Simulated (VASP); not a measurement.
# Mo3Pt (Pm-3n) in VASP: a series of runs, part 2 of 2

VASP 6.6.1.

### Step 5. Single point, r2SCAN

This run uses another cell than the first one, of 15.18 Å³/atom.

File POSCAR:

```
Mo3Pt
1.0
    4.9519695000      0.0000000000      0.0000000000
    0.0000000000      4.9519695000      0.0000000000
    0.0000000000      0.0000000000      4.9519695000
Mo Pt
6 2
Direct
    0.2500000000      0.0000000000      0.5000000000
    0.5000000000      0.7500000000      0.0000000000
    0.7500000000      0.0000000000      0.5000000000
    0.5000000000      0.2500000000      0.0000000000
    0.0000000000      0.5000000000      0.7500000000
    0.0000000000      0.5000000000      0.2500000000
    0.0000000000      0.0000000000      0.0000000000
    0.5000000000      0.5000000000      0.5000000000
```

File INCAR.step1:

```
ALGO = Normal
EDIFF = 1E-4
ENCUT = 520
GGA = PE
ISMEAR = -1
LASPH = T
LCHARG = F
LREAL = F
LWAVE = T
NBANDS = 62
NELM = 80
PREC = Accurate
SIGMA = 0.1
```

File INCAR.step2:

```
ALGO = Normal
EDIFF = 1E-6
ENCUT = 520
ISIF = 2
ISMEAR = -1
ISTART = 1
LASPH = T
LCHARG = F
LMIXTAU = T
LREAL = F
LWAVE = F
METAGGA = R2SCAN
NBANDS = 62
NELM = 80
PREC = Accurate
SIGMA = 0.1
```

File KPOINTS:

```
k-points
0
Gamma
  7 7 7
```

Potentials or basis: VASP PAW PBE potentials, release 64 (Mo_sv, Pt).

Run with:

```sh
> cat potpaw_PBE.64/Mo_sv/POTCAR potpaw_PBE.64/Pt/POTCAR > POTCAR
> cp INCAR.step1 INCAR
> mpirun -np 1 vasp_std > vasp.out
> cp INCAR.step2 INCAR
> mpirun -np 1 vasp_std > vasp.out
```

OUTCAR:

```text
EDIFF = 1E-6
   ENCUT = 520
   ISIF = 2
   ISMEAR = -1
   ISTART = 1
   LASPH = T
   LREAL = F
   METAGGA = R2SCAN
   NELM = 80
   PREC = Accurate

 ion  position               nearest neighbor table
   1  0.250  0.000  0.500-   3 2.48   3 2.48   8 2.77   7 2.77   8 2.77   7 2.77   4 3.03   2 3.03
                             4 3.03   5 3.03   5 3.03   6 3.03   6 3.03   2 3.03
   2  0.500  0.750  0.000-   4 2.48   4 2.48   8 2.77   8 2.77   7 2.77   7 2.77   1 3.03   1 3.03
                             3 3.03   5 3.03   6 3.03   5 3.03   6 3.03   3 3.03
   3  0.750  0.000  0.500-   1 2.48   1 2.48   8 2.77   7 2.77   8 2.77   7 2.77   4 3.03   2 3.03
                             4 3.03   5 3.03   5 3.03   6 3.03   6 3.03   2 3.03
   4  0.500  0.250  0.000-   2 2.48   2 2.48   8 2.77   8 2.77   7 2.77   7 2.77   3 3.03   1 3.03
                             3 3.03   5 3.03   6 3.03   5 3.03   6 3.03   1 3.03
   5  0.000  0.500  0.750-   6 2.48   6 2.48   8 2.77   7 2.77   7 2.77   8 2.77   3 3.03   4 3.03
                             1 3.03   3 3.03   1 3.03   2 3.03   4 3.03   2 3.03
   6  0.000  0.500  0.250-   5 2.48   5 2.48   8 2.77   7 2.77   7 2.77   8 2.77   3 3.03   4 3.03
                             1 3.03   3 3.03   1 3.03   2 3.03   4 3.03   2 3.03
[... 210 lines left out ...]
      5     -50.1622      2.00000
      6     -50.1622      2.00000
[... 1289 lines left out ...]
     61      14.5353      0.00000
     62      14.6107      0.00000

------------------------ aborting loop because EDIFF is reached ----------------------------------------

  FORCE on cell =-STRESS in cart. coord.  units (eV):
  Direction    XX          YY          ZZ          XY          YZ          ZX
  --------------------------------------------------------------------------------------
  -------------------------------------------------------------------------------------
  Total        5.3517588      5.3517588      5.3517588     -0.0000000     -0.0000000     -0.0000000
  in kB       70.6111406     70.6111406     70.6111406     -0.0000000     -0.0000000     -0.0000000
  external PRESSURE =      70.6111406 kB  Pullay stress =       0.0000000 kB

 VOLUME and BASIS-vectors are now :
 -----------------------------------------------------------------------------
  energy-cutoff  :      520.00
  volume of cell :      121.43
      direct lattice vectors                 reciprocal lattice vectors
     4.951969500  0.000000000  0.000000000     0.201939854  0.000000000  0.000000000
     0.000000000  4.951969500  0.000000000     0.000000000  0.201939854  0.000000000
     0.000000000  0.000000000  4.951969500     0.000000000  0.000000000  0.201939854

 POSITION                                       TOTAL-FORCE (eV/Angst)
 -----------------------------------------------------------------------------------
      1.23799      0.00000      2.47598        -0.000000      0.000000     -0.000000
      2.47598      3.71398      0.00000         0.000000     -0.000000     -0.000000
      3.71398      0.00000      2.47598         0.000000      0.000000      0.000000
      2.47598      1.23799      0.00000         0.000000      0.000000      0.000000
      0.00000      2.47598      3.71398        -0.000000     -0.000000     -0.000000
      0.00000      2.47598      1.23799         0.000000     -0.000000      0.000000
      0.00000      0.00000      0.00000        -0.000000     -0.000000      0.000000
      2.47598      2.47598      2.47598        -0.000000     -0.000000      0.000000
 -----------------------------------------------------------------------------------
    total drift:                                0.000000     -0.000000      0.000000

  FREE ENERGIE OF THE ION-ELECTRON SYSTEM (eV)
  ---------------------------------------------------
  free  energy   TOTEN  =      -260.4169269177 eV

  energy  without entropy=     -260.1927608995  energy(sigma->0) =     -260.30484391
```

OSZICAR.step1:

```text
N       E                     dE             d eps       ncg     rms          rms(c)
DAV:   1     0.126192206347E+04    0.12619E+04   -0.63293E+04  2504   0.175E+03
DAV:   2    -0.247886064417E+02   -0.12867E+04   -0.12569E+04  2616   0.536E+02
DAV:   3    -0.823191723043E+02   -0.57531E+02   -0.55683E+02  3250   0.101E+02
DAV:   4    -0.838699723581E+02   -0.15508E+01   -0.15325E+01  2986   0.138E+01
DAV:   5    -0.839045953140E+02   -0.34623E-01   -0.34544E-01  3066   0.202E+00    0.417E+01
DAV:   6    -0.796473663964E+02    0.42572E+01   -0.13941E+01  2764   0.182E+01    0.150E+01
DAV:   7    -0.792147622518E+02    0.43260E+00   -0.72222E+00  2832   0.127E+01    0.504E+00
DAV:   8    -0.787436298984E+02    0.47113E+00   -0.20022E+00  2814   0.616E+00    0.199E+00
DAV:   9    -0.787289277723E+02    0.14702E-01   -0.97787E-02  3008   0.154E+00    0.278E-01
DAV:  10    -0.787287181389E+02    0.20963E-03   -0.35759E-03  2940   0.284E-01    0.967E-02
DAV:  11    -0.787287578275E+02   -0.39689E-04   -0.44317E-04  2340   0.107E-01
   1 F= -.78728758E+02 E0= -.78610477E+02  d E =-.236562E+00
```

It took 15 min on 1 thread of Intel Xeon 8259CL, shared host; peak memory 0.32 GiB.

What came out:

- Free energy: -260.4169 eV
- Pressure: 7.1 GPa
- Band gap on the k mesh: zero (bands 52 and 53 overlap by 1.08 eV)

Caveat: the cell stands under pressure; the PAW data sets were made with another functional, which shifts forces and pressure a little; spin-orbit coupling is left out, which moves the levels of the heavy elements.

### Step 6. The runs side by side

```csv
task,cell,cutoff (eV),gap on the mesh (eV),pressure (GPa)
relaxation of cell and atoms,"relaxed from a = 4.987 Å, 8 atoms",600,none,0.0
single point,"a = 4.884 Å, 8 atoms",520,none,21.4
single point,"a = 4.918 Å, 8 atoms",520,none,13.8
single point,"a = 4.952 Å, 8 atoms",520,none,7.1
```

Alike in all rows: level r2SCAN; potentials or basis VASP PAW PBE potentials, release 64 (Mo_sv, Pt); no spin polarisation; k mesh 7 × 7 × 7; smearing fermi-dirac 0.1 eV.

Caveats: the PAW data sets were made with another functional, which shifts forces and pressure a little; spin-orbit coupling is left out, which moves the levels of the heavy elements; the cell stands under pressure (at least some runs).

Total energies depend on the potentials used, so only differences within one code and one set of settings carry meaning.
